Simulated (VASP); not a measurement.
# VN: structure and properties in VASP, part 6 of 8

Aim: relax VN, then compute properties on the relaxed cell. Left out of this account: 1 further run (relaxation: a spoilt try). The start is a computed cell from the Materials Project.

VASP 6.6.1, plane waves and PAW; the level of theory is named at each step.

Still holding for the runs below: This run allows spin, but its moments start at zero, where symmetry between the spins tends to hold them, although V can carry a moment. The k-mesh is coarse for a metal.

So far. Step 7 (Relaxing cell and atoms (LDA + U)): It ends with forces that vanish by symmetry and a pressure of 0.03 GPa. Step 8 (Second relaxation): It ends with forces that vanish by symmetry and a pressure of -0.11 GPa. The volume moved by under 0.01 %: the run met its threshold at the first step. The relaxed cell has a = 2.718, c = 2.624 Å (conventional setting).

### 9. Density, ELF and potential (LDA + U)

Level of this step: LDA, DFT+U (V d 3 eV), zero-moment start; plane waves and PAW (V_sv, N) (VASP).

A single point on the relaxed cell gives a clean self-consistent state, with density, ELF and potential written out.

INCAR

```
SYSTEM = VN
PREC = Accurate
ENCUT = 520
EDIFF = 1E-06
NELM = 100
ISMEAR = 0
SIGMA = 0.05
LREAL = .FALSE.
ALGO = Normal
GGA = CA
NBANDS = 16
ISPIN = 2
MAGMOM = 0 -0
LDAU = .TRUE.
LDAUTYPE = 2
LDAUL = 2 -1
LDAUU = 3 0
LDAUJ = 0 0
LDAUPRINT = 1
LASPH = .TRUE.
LMAXMIX = 4
LORBIT = 11
LWAVE = .FALSE.
LCHARG = .TRUE.
ISIF = 2
LELF = .TRUE.
LVHAR = .TRUE.
```

POSCAR

```
VN
1.0
    2.7175463694      0.0000000000      0.0000000000
   -1.3587731848      2.3534641919      0.0000000000
    0.0000000000      0.0000000000      2.6241620836
V N
1 1
Direct
    0.6666666700      0.3333333300      0.0000000000
    0.3333333300      0.6666666700      0.5000000000
```

KPOINTS

```
Automatic mesh
0
Gamma
9 9 8
0 0 0
```

The projector-augmented-wave data sets are V_sv and N (LDA family, release 64).

Started as:

```console
mpirun -np 4 vasp_std
```

Output:

```text
[banner, memory and clock lines left out]
running    4 mpi-ranks, on    1 nodes
 distrk:  each k-point on    4 cores,    1 groups
 distr:  one band on    1 cores,    4 groups

 POSCAR found type information on POSCAR V N
 POSCAR found :  2 types and       2 ions
 LDA part: xc-table for (Slater(with rela. corr.)+CA(PZ))
 , standard interpolation
 POSCAR, INCAR and KPOINTS ok, starting setup
 FFT: planning ... GRIDC
 FFT: planning ... GRID_SOFT
 FFT: planning ... GRID
 WAVECAR not read
 entering main loop
       N       E                     dE             d eps       ncg     rms          rms(c)
[... 4 cycles as in an earlier step ...]
DAV:   5    -0.241614288806E+02   -0.19265E-03   -0.19265E-03  4408   0.455E-01    0.320E+01
DAV:   6    -0.196498547478E+02    0.45116E+01   -0.19126E+01  5232   0.606E+01    0.857E+00
DAV:   7    -0.188097496485E+02    0.84011E+00   -0.46179E+00  4656   0.282E+01    0.930E+00
DAV:   8    -0.187143168965E+02    0.95433E-01   -0.74945E-01  4048   0.118E+01    0.216E+00
DAV:   9    -0.186738890023E+02    0.40428E-01   -0.88016E-02  4448   0.438E+00    0.354E-01
DAV:  10    -0.186735280714E+02    0.36093E-03   -0.54719E-03  4224   0.806E-01    0.338E-01
[... 2 cycles as in an earlier step ...]
DAV:  13    -0.186731360538E+02    0.57637E-06   -0.13487E-06  3408   0.164E-02
   1 F= -.18673136E+02 E0= -.18673043E+02  d E =-.185791E-03  mag=    -0.0000
```

Run time: 9 s. Hardware: 4 MPI ranks of AMD EPYC 7R43, shared host; peak memory 0.32 GiB; 34 s of CPU time.

Parts of OUTCAR (step 9):

```text
   NELECT =      18.0000    total number of electrons

atom =   1  type =  1  l = 2

 onsite density matrix

spin component  1

  0.3422  0.0000  0.0000 -0.0000 -0.0000
  0.0000  0.2624  0.0000 -0.0000 -0.0000
  0.0000  0.0000  0.3897 -0.0000  0.0000
 -0.0000 -0.0000 -0.0000  0.2624  0.0000
 -0.0000 -0.0000  0.0000  0.0000  0.3422

spin component  2

  0.3423  0.0000  0.0000 -0.0000 -0.0000
  0.0000  0.2624  0.0000 -0.0000 -0.0000
  0.0000  0.0000  0.3897 -0.0000  0.0000
 -0.0000 -0.0000 -0.0000  0.2624  0.0000
 -0.0000 -0.0000  0.0000  0.0000  0.3423

 occupancies and eigenvectors

  o =  0.2624  v = -0.0000 -0.5698  0.0000 -0.8218  0.0000  0.0000  0.0000  0.0000  0.0000  0.0000      0.0000  0.0000  0.0000  0.0000  0.0000  0.0000  0.0000  0.0000  0.0000  0.0000
  o =  0.2624  v = -0.0000  0.8218 -0.0000 -0.5698 -0.0000  0.0000  0.0000  0.0000  0.0000  0.0000      0.0000  0.0000  0.0000  0.0000  0.0000  0.0000  0.0000  0.0000  0.0000  0.0000
  o =  0.2624  v =  0.0000  0.0000  0.0000  0.0000  0.0000 -0.0000 -0.5699  0.0000 -0.8217  0.0000      0.0000  0.0000  0.0000  0.0000  0.0000  0.0000  0.0000  0.0000  0.0000  0.0000
  o =  0.2624  v =  0.0000  0.0000  0.0000  0.0000  0.0000 -0.0000  0.8217 -0.0000 -0.5699  0.0000      0.0000  0.0000  0.0000  0.0000  0.0000  0.0000  0.0000  0.0000  0.0000  0.0000
  o =  0.3422  v = -0.3928 -0.0000  0.0000  0.0000 -0.9196  0.0000  0.0000  0.0000  0.0000  0.0000      0.0000  0.0000  0.0000  0.0000  0.0000  0.0000  0.0000  0.0000  0.0000  0.0000
  o =  0.3422  v = -0.9196  0.0000  0.0000  0.0000  0.3928  0.0000  0.0000  0.0000  0.0000  0.0000      0.0000  0.0000  0.0000  0.0000  0.0000  0.0000  0.0000  0.0000  0.0000  0.0000
  o =  0.3423  v =  0.0000  0.0000  0.0000  0.0000  0.0000  0.8892  0.0000 -0.0000  0.0000  0.4575      0.0000  0.0000  0.0000  0.0000  0.0000  0.0000  0.0000  0.0000  0.0000  0.0000
  o =  0.3423  v =  0.0000  0.0000  0.0000  0.0000  0.0000  0.4575 -0.0000 -0.0000 -0.0000 -0.8892      0.0000  0.0000  0.0000  0.0000  0.0000  0.0000  0.0000  0.0000  0.0000  0.0000
  o =  0.3897  v = -0.0000  0.0000 -1.0000  0.0000 -0.0000  0.0000  0.0000  0.0000  0.0000  0.0000      0.0000  0.0000  0.0000  0.0000  0.0000  0.0000  0.0000  0.0000  0.0000  0.0000
  o =  0.3897  v =  0.0000  0.0000  0.0000  0.0000  0.0000 -0.0000 -0.0000 -1.0000  0.0000 -0.0000      0.0000  0.0000  0.0000  0.0000  0.0000  0.0000  0.0000  0.0000  0.0000  0.0000

 E-fermi :  11.5467

  Total       -0.0131372     -0.0131372     -0.0091165      0.0000000     -0.0000000      0.0000000
  in kB       -1.2541158     -1.2541158     -0.8702892      0.0000000     -0.0000000      0.0000000
  external PRESSURE =      -1.1261736 kB  Pullay stress =       0.0000000 kB

 POSITION                                       TOTAL-FORCE (eV/Angst)
 -----------------------------------------------------------------------------------
      1.35877      0.78449      0.00000         0.000000      0.000000      0.000000
     -0.00000      1.56898      1.31208        -0.000000      0.000000      0.000000
 -----------------------------------------------------------------------------------
    total drift:                               -0.000015      0.000009     -0.000000

[... 21 parts as in an earlier step ...]

[... 2 further parts left out ...]
```

With spin, VASP writes an ELF for each channel.

This step gave:

* SCF cycles: 13

Valence electrons inside each PAW sphere by angular momentum. Sphere charges, by row:

| atom | s (e) | p (e) | d (e) | tot (e) |
| --- | --- | --- | --- | --- |
| V1 | 2.286 | 6.35 | 3.158 | 11.79 |
| N2 | 1.236 | 2.499 | 0 | 3.735 |

ELF of down spins in the ac plane at fractional y = 0.333, with atoms of V within 0.2 Å of it. It is the smooth field of the valence electrons, not physical close to the nuclei.

Ten even steps from '0' (0.13) to '9' (0.70):
```
00110169988995
01220038999972
02442004899730
25775100354200
68987510010002
89998741000025
89999753111136
89998741000025
68987510010002
25775100354200
02442004899730
01220038999972
00110169988995
10110279877996
```
Columns run along a (2.7 Å), rows up along c (2.6 Å). Atoms in or near the plane, at fractional coordinates: V at (0.67, 0.00).

Electrostatic potential energy in the ac plane at fractional y = 0.333, with atoms of V within 0.2 Å of it. With pseudopotentials it is smooth inside the atoms' cores, unlike the true potential.

Ten even steps from '0' (-64 eV) to '9' (-1 eV):
```
79999741000025
89999752100136
99999864322357
99999987555679
99999999888899
99999999999999
99999999999999
99999999999999
99999999888899
99999987555679
99999864322357
89999752100136
79999741000025
79999631000024
```
Columns run along a (2.7 Å; values clipped at the 3rd and 97th percentile), rows up along c (2.6 Å). Atoms in or near the plane, at fractional coordinates: V at (0.67, 0.00).

ELF of up spins in the ac plane at fractional y = 0.333, with atoms of V within 0.2 Å of it. It is the smooth field of the valence electrons, not physical close to the nuclei.

Ten even steps from '0' (0.13) to '9' (0.70):
```
00110169988995
01220038999972
02442004899730
25775100354200
68987510010002
89998741000025
89999753111136
89998741000025
68987510010002
25775100354200
02442004899730
01220038999972
00110169988995
10110279877996
```
Columns run along a (2.7 Å), rows up along c (2.6 Å). Atoms in or near the plane, at fractional coordinates: V at (0.67, 0.00).

In this run the pressure is -0.11 GPa, small enough to go on.

### 10. Bands along the symmetry lines (LDA + U)

Levels along the symmetry lines show where the bands peak and cross; KPOINTS_OPT computes them in the converged potential.

Changes to INCAR since step 9:

```diff
@@ -10,3 +10,3 @@
 GGA = CA
-NBANDS = 16
+NBANDS = 22
 ISPIN = 2
@@ -23,5 +23,3 @@
 LWAVE = .FALSE.
-LCHARG = .TRUE.
-ISIF = 2
-LELF = .TRUE.
-LVHAR = .TRUE.
+LCHARG = .FALSE.
+KPAR = 4
```

POSCAR is that of step 9.

KPOINTS is that of step 9.

KPOINTS_OPT

```
Line mode
16
Line-mode
Reciprocal
  0.00000000   0.00000000   0.00000000 GAMMA
  0.50000000   0.00000000   0.00000000 M

  0.50000000   0.00000000   0.00000000 M
  0.33333333   0.33333333   0.00000000 K

  0.33333333   0.33333333   0.00000000 K
  0.00000000   0.00000000   0.00000000 GAMMA

  0.00000000   0.00000000   0.00000000 GAMMA
  0.00000000   0.00000000   0.50000000 A

  0.00000000   0.00000000   0.50000000 A
  0.50000000   0.00000000   0.50000000 L

  0.50000000   0.00000000   0.50000000 L
  0.33333333   0.33333333   0.50000000 H

  0.33333333   0.33333333   0.50000000 H
  0.00000000   0.00000000   0.50000000 A

  0.50000000   0.00000000   0.50000000 L
  0.50000000   0.00000000   0.00000000 M

  0.33333333   0.33333333   0.00000000 K
  0.33333333   0.33333333   0.50000000 H
```

Started as:

```console
mpirun -np 4 vasp_std
```

Output:

```text
[... set-up lines as in an earlier step ...]
 entering main loop
       N       E                     dE             d eps       ncg     rms          rms(c)
DAV:   1     0.175003941231E+03    0.17500E+03   -0.99389E+03  5360   0.956E+02
DAV:   2    -0.184774969154E+02   -0.19348E+03   -0.18370E+03  5622   0.319E+02
DAV:   3    -0.241397441618E+02   -0.56622E+01   -0.56297E+01  6174   0.594E+01
DAV:   4    -0.241613080259E+02   -0.21564E-01   -0.21563E-01  5760   0.388E+00
DAV:   5    -0.241614308265E+02   -0.12280E-03   -0.12280E-03  6330   0.271E-01    0.320E+01
DAV:   6    -0.196883785380E+02    0.44731E+01   -0.10967E+01  6908   0.441E+01    0.875E+00
DAV:   7    -0.188154691780E+02    0.87291E+00   -0.35673E+00  5682   0.207E+01    0.926E+00
DAV:   8    -0.187292838912E+02    0.86185E-01   -0.63327E-01  5886   0.902E+00    0.270E+00
DAV:   9    -0.186736906975E+02    0.55593E-01   -0.92194E-02  5670   0.378E+00    0.390E-01
DAV:  10    -0.186739748467E+02   -0.28415E-03   -0.49916E-03  6162   0.534E-01    0.454E-01
DAV:  11    -0.186731289018E+02    0.84594E-03   -0.14847E-03  5958   0.459E-01    0.134E-01
DAV:  12    -0.186731375377E+02   -0.86359E-05   -0.50136E-05  5538   0.619E-02    0.192E-02
DAV:  13    -0.186731362279E+02    0.13098E-05   -0.12702E-06  5834   0.973E-03    0.574E-03
DAV:  14    -0.186731361054E+02    0.12243E-06   -0.23325E-07  3000   0.472E-03
   1 F= -.18673136E+02 E0= -.18673043E+02  d E =-.185786E-03  mag=    -0.0000
 Start KPOINTS_OPT (optional k-point list driver)
k-point batch [1-60\144]
       N       E                     dE             ncg
DAV:   1    -0.990893506510E+03   -0.29557E+05     5312
DAV:   2    -0.123759653516E+05   -0.11385E+05     5700
DAV:   3    -0.127139013729E+05   -0.33794E+03     6072
DAV:   4    -0.127152425355E+05   -0.13412E+01     5748
DAV:   5    -0.127152511909E+05   -0.86554E-02     6270
DAV:   6    -0.127152512997E+05   -0.10876E-03     5522
DAV:   7    -0.127152513013E+05   -0.15865E-05     4544
DAV:   8    -0.127152513014E+05   -0.11597E-06     3684
[...]
k-point batch [121-144\144]
       N       E                     dE             ncg
DAV:   1     0.334778429024E+05   -0.21964E+05     2128
DAV:   2     0.288575947860E+05   -0.46202E+04     2256
DAV:   3     0.287251977124E+05   -0.13240E+03     2496
DAV:   4     0.287247048473E+05   -0.49287E+00     2352
DAV:   5     0.287247019352E+05   -0.29122E-02     2502
DAV:   6     0.287247019020E+05   -0.33203E-04     2260
DAV:   7     0.287247019015E+05   -0.43724E-06     1764
```

Run time: 18 s. Hardware: 4 MPI ranks; peak memory 0.54 GiB.

From OUTCAR (step 10):

```text
   k-points           NKPTS =     60   k-points in BZ     NKDIM =     60   number of bands    NBANDS=     22

   NELECT =      18.0000    total number of electrons

atom =   1  type =  1  l = 2

 onsite density matrix

spin component  1

  0.3422 -0.0000  0.0000  0.0000 -0.0000
 -0.0000  0.2624  0.0000 -0.0000  0.0000
  0.0000  0.0000  0.3897  0.0000  0.0000
  0.0000 -0.0000  0.0000  0.2624 -0.0000
 -0.0000  0.0000  0.0000 -0.0000  0.3422

spin component  2

 occupancies and eigenvectors

  o =  0.2624  v = -0.0000  0.5698 -0.0000  0.8218  0.0000  0.0000  0.0000  0.0000  0.0000  0.0000      0.0000  0.0000  0.0000  0.0000  0.0000  0.0000  0.0000  0.0000  0.0000  0.0000
  o =  0.2624  v =  0.0000  0.8218 -0.0000 -0.5698  0.0000  0.0000  0.0000  0.0000  0.0000  0.0000      0.0000  0.0000  0.0000  0.0000  0.0000  0.0000  0.0000  0.0000  0.0000  0.0000
  o =  0.2624  v =  0.0000  0.0000  0.0000  0.0000  0.0000 -0.0000  0.5699  0.0000  0.8217 -0.0000      0.0000  0.0000  0.0000  0.0000  0.0000  0.0000  0.0000  0.0000  0.0000  0.0000
  o =  0.2624  v =  0.0000  0.0000  0.0000  0.0000  0.0000  0.0000  0.8217  0.0000 -0.5699  0.0000      0.0000  0.0000  0.0000  0.0000  0.0000  0.0000  0.0000  0.0000  0.0000  0.0000
  o =  0.3422  v =  0.9943 -0.0000 -0.0000  0.0000  0.1067  0.0000  0.0000  0.0000  0.0000  0.0000      0.0000  0.0000  0.0000  0.0000  0.0000  0.0000  0.0000  0.0000  0.0000  0.0000
  o =  0.3422  v =  0.1067  0.0000  0.0000  0.0000 -0.9943  0.0000  0.0000  0.0000  0.0000  0.0000      0.0000  0.0000  0.0000  0.0000  0.0000  0.0000  0.0000  0.0000  0.0000  0.0000
  o =  0.3422  v =  0.0000  0.0000  0.0000  0.0000  0.0000  0.9939  0.0000 -0.0000  0.0000  0.1101      0.0000  0.0000  0.0000  0.0000  0.0000  0.0000  0.0000  0.0000  0.0000  0.0000
  o =  0.3422  v =  0.0000  0.0000  0.0000  0.0000  0.0000  0.1101 -0.0000  0.0000  0.0000 -0.9939      0.0000  0.0000  0.0000  0.0000  0.0000  0.0000  0.0000  0.0000  0.0000  0.0000
  o =  0.3897  v = -0.0000 -0.0000 -1.0000 -0.0000 -0.0000  0.0000  0.0000  0.0000  0.0000  0.0000      0.0000  0.0000  0.0000  0.0000  0.0000  0.0000  0.0000  0.0000  0.0000  0.0000
  o =  0.3897  v =  0.0000  0.0000  0.0000  0.0000  0.0000 -0.0000  0.0000 -1.0000 -0.0000 -0.0000      0.0000  0.0000  0.0000  0.0000  0.0000  0.0000  0.0000  0.0000  0.0000  0.0000

 E-fermi :  11.5467

 spin component 1
 k-point     1 :       0.0000    0.0000    0.0000
  band No.  band energies     occupation
    ...
      5      -5.7565      1.00000
      6       7.9174      1.00000
      7       7.9174      1.00000
      8       8.4892      1.00000
      9       9.8388      1.00000
     10      13.5941      0.00000
     11      13.5941      0.00000
     12      15.0051      0.00000
     13      15.0051      0.00000
     14      17.9224      0.00000
    ...

 k-point     2 :       0.1111   -0.0000    0.0000
  band No.  band energies     occupation
    ...
      5      -5.5089      1.00000
      6       7.2624      1.00000
      7       8.0711      1.00000
      8       8.7503      1.00000
      9       9.4438      1.00000
     10      13.5416      0.00000
     11      14.0650      0.00000
     12      14.6454      0.00000
     13      14.8612      0.00000
     14      18.6452      0.00000
    ...

  Total       -0.0108222     -0.0108222     -0.0063714      0.0000000     -0.0000000     -0.0000000
  in kB       -1.0331213     -1.0331213     -0.6082349      0.0000000     -0.0000000     -0.0000000
  external PRESSURE =      -0.8914925 kB  Pullay stress =       0.0000000 kB

  FREE ENERGIE OF THE ION-ELECTRON SYSTEM (eV)
  ---------------------------------------------------
  free  energy   TOTEN  =       -18.6731361054 eV

  energy  without entropy=      -18.6729503192  energy(sigma->0) =      -18.67304321

 magnetization (x)
# of ion       s       p       d       tot
------------------------------------------
    1        0.000   0.000   0.000   0.000
    2        0.000  -0.000   0.000  -0.000
--------------------------------------------------
tot          0.000  -0.000   0.000   0.000

[... 9 parts as in an earlier step ...]

[... 8 further parts left out ...]
```

Numbers from this step:

```
SCF cycles : 14
bands      : 22
pressure   : -0.08915 GPa
```

Both spin channels agree. The electronic bands at the labelled points (eV, zero at the Fermi level; # counts the bands kept):

| point | #1 | #2 | #3 | #4 | #5 | #6 | #7 | #8 |
| --- | --- | --- | --- | --- | --- | --- | --- | --- |
| Γ | -3.63 | -3.63 | -3.06 | -1.71 | 2.05 | 2.05 | 3.46 | 3.46 |
| 0.47 of the way | -5.71 | -3.04 | -2.92 | -2.39 | 1.85 | 2.41 | 2.97 | 3.51 |
| M | -7.82 | -3.85 | -2.58 | -2.32 | 1.62 | 2.60 | 2.66 | 4.61 |
| 0.47 of the way | -7.45 | -4.15 | -3.83 | -0.98 | 1.14 | 2.01 | 2.43 | 5.09 |
| K | -6.50 | -5.81 | -3.81 | 0.37 | 0.70 | 1.15 | 1.90 | 5.55 |
| 0.47 of the way | -6.36 | -3.46 | -3.32 | -1.76 | 1.52 | 1.85 | 2.94 | 4.25 |
| Γ | -3.63 | -3.63 | -3.06 | -1.71 | 2.05 | 2.05 | 3.46 | 3.46 |
| 0.47 of the way | -5.67 | -3.19 | -3.19 | 0.07 | 0.57 | 0.57 | 3.76 | 3.76 |
| A | -8.41 | -2.65 | -2.65 | -0.22 | -0.22 | 2.09 | 2.99 | 2.99 |
| 0.53 of the way | -7.23 | -4.50 | -3.92 | -1.01 | 1.11 | 2.75 | 3.12 | 4.59 |
| L | -6.66 | -5.94 | -4.66 | -0.08 | 2.47 | 2.80 | 3.81 | 5.55 |
| 0.47 of the way | -6.74 | -6.51 | -4.03 | -0.31 | 2.64 | 3.31 | 3.49 | 5.78 |
| H | -7.39 | -6.34 | -3.64 | -0.33 | 2.50 | 3.27 | 4.27 | 5.96 |
| 0.47 of the way | -6.96 | -5.36 | -3.67 | -1.11 | 1.68 | 2.80 | 3.03 | 5.03 |
| A | -8.41 | -2.65 | -2.65 | -0.22 | -0.22 | 2.09 | 2.99 | 2.99 |
| jump to L | -6.66 | -5.94 | -4.66 | -0.08 | 2.47 | 2.80 | 3.81 | 5.55 |
| 0.53 of the way | -7.45 | -4.85 | -3.61 | -1.13 | 2.12 | 2.25 | 3.82 | 4.31 |
| M | -7.82 | -3.85 | -2.58 | -2.32 | 1.62 | 2.60 | 2.66 | 4.61 |
| jump to K | -6.50 | -5.81 | -3.81 | 0.37 | 0.70 | 1.15 | 1.90 | 5.55 |
| 0.47 of the way | -6.58 | -5.31 | -5.13 | -0.42 | 1.68 | 2.81 | 3.17 | 4.78 |
| H | -7.39 | -6.34 | -3.64 | -0.33 | 2.50 | 3.27 | 4.27 | 5.96 |

Of the projections kept (V, N), the largest for each band there; the rest of the weight can lie on other orbitals:

| point | #1 | #2 | #3 | #4 | #5 | #6 | #7 | #8 |
| --- | --- | --- | --- | --- | --- | --- | --- | --- |
| Γ | V 0.55 | V 0.55 | V 1.00 | N 0.88 | V 1.00 | V 1.00 | V 0.60 | V 0.60 |
| M | N 0.53 | V 0.50 | V 0.99 | N 0.82 | V 1.00 | V 0.98 | V 0.87 | V 0.65 |
| K | V 0.52 | N 0.64 | N 0.53 | V 0.84 | V 1.00 | V 0.84 | V 0.94 | V 0.68 |
| Γ | V 0.55 | V 0.55 | V 1.00 | N 0.88 | V 1.00 | V 1.00 | V 0.60 | V 0.60 |
| A | V 0.54 | N 0.53 | N 0.53 | V 1.00 | V 1.00 | V 0.85 | V 0.66 | V 0.66 |
| L | V 0.52 | N 0.67 | V 0.51 | V 0.86 | V 1.00 | V 1.00 | V 0.80 | V 0.65 |

The electronic bands as a text plot (rows in eV, shown from -8.0 to 6.4 only):

```
    6.1 |                  *               ****                 *
    5.5 |         ****                 ****    *     *     **
    4.9 |      ***    *              **         *     *   *  * *
    4.3 |    **        *            *       **   *    ****    ***
    3.7 |*  *           * ******       *****  *   *  *  *
    3.1 | ***         *****     *********************    *    ***
    2.5 | *********  *  * *        ***  ******** *** ****** ** **
    1.9 |******* ****  ******   ***   **        *   *  * **** *
    1.3 |       ** *****     *       *                     ***
    0.7 |         ****        **    *            *
    0.1 |          **         *** **    **        ** *     *
   -0.5 |         *  *           ***   *  *****   *** *     *****
   -1.1 |        *    *      *      ***        ***     **
   -1.7 |*      *      *  ***
   -2.3 | ******        **                               **
   -2.9 |** **  *       ****  ******              ***    *
   -3.5 |*** **      *********      *      ********     *       *
   -4.1 | *    ****** *   *  *      ***   *      *    ** ****  *
   -4.7 |  *      *  *   *           * ***           *  *    **
   -5.3 |               *             *         *     **     *
   -5.9 |   *      **         *        ***           *     ** **
   -6.5 |          **  *       *       *********     *     * *  *
   -7.1 |    *    *  **              **    **** *     **      ***
   -7.7 |     ****              *   *            **     ***
         Γ     M   K       Γ     A      L   H      A|L   M|K    H
```

There is no gap at this level.

Of the bands kept, 2 cross the Fermi level on this path.

(Continued in part 7 of 8.)

[Lines on the potential files, build, host, timing and source positions are cut from VASP's logs without a mark.]

[Logs are printed without paths, hosts, clocks, repeated set-up lines and the standing remarks that a program may print on its own settings, such as how far it seeks lower states.]

[Hosts, paths, dates, database ids (printed as entryN), source tags and the programs' standing remarks are cut or masked in the printed files.]

[A measured line is paired with the nearest computed mode of its activity, which favours agreement.]

[In band tables of VASP the shares of atoms and orbitals are scaled to a sum of 1 inside the atoms' spheres.]
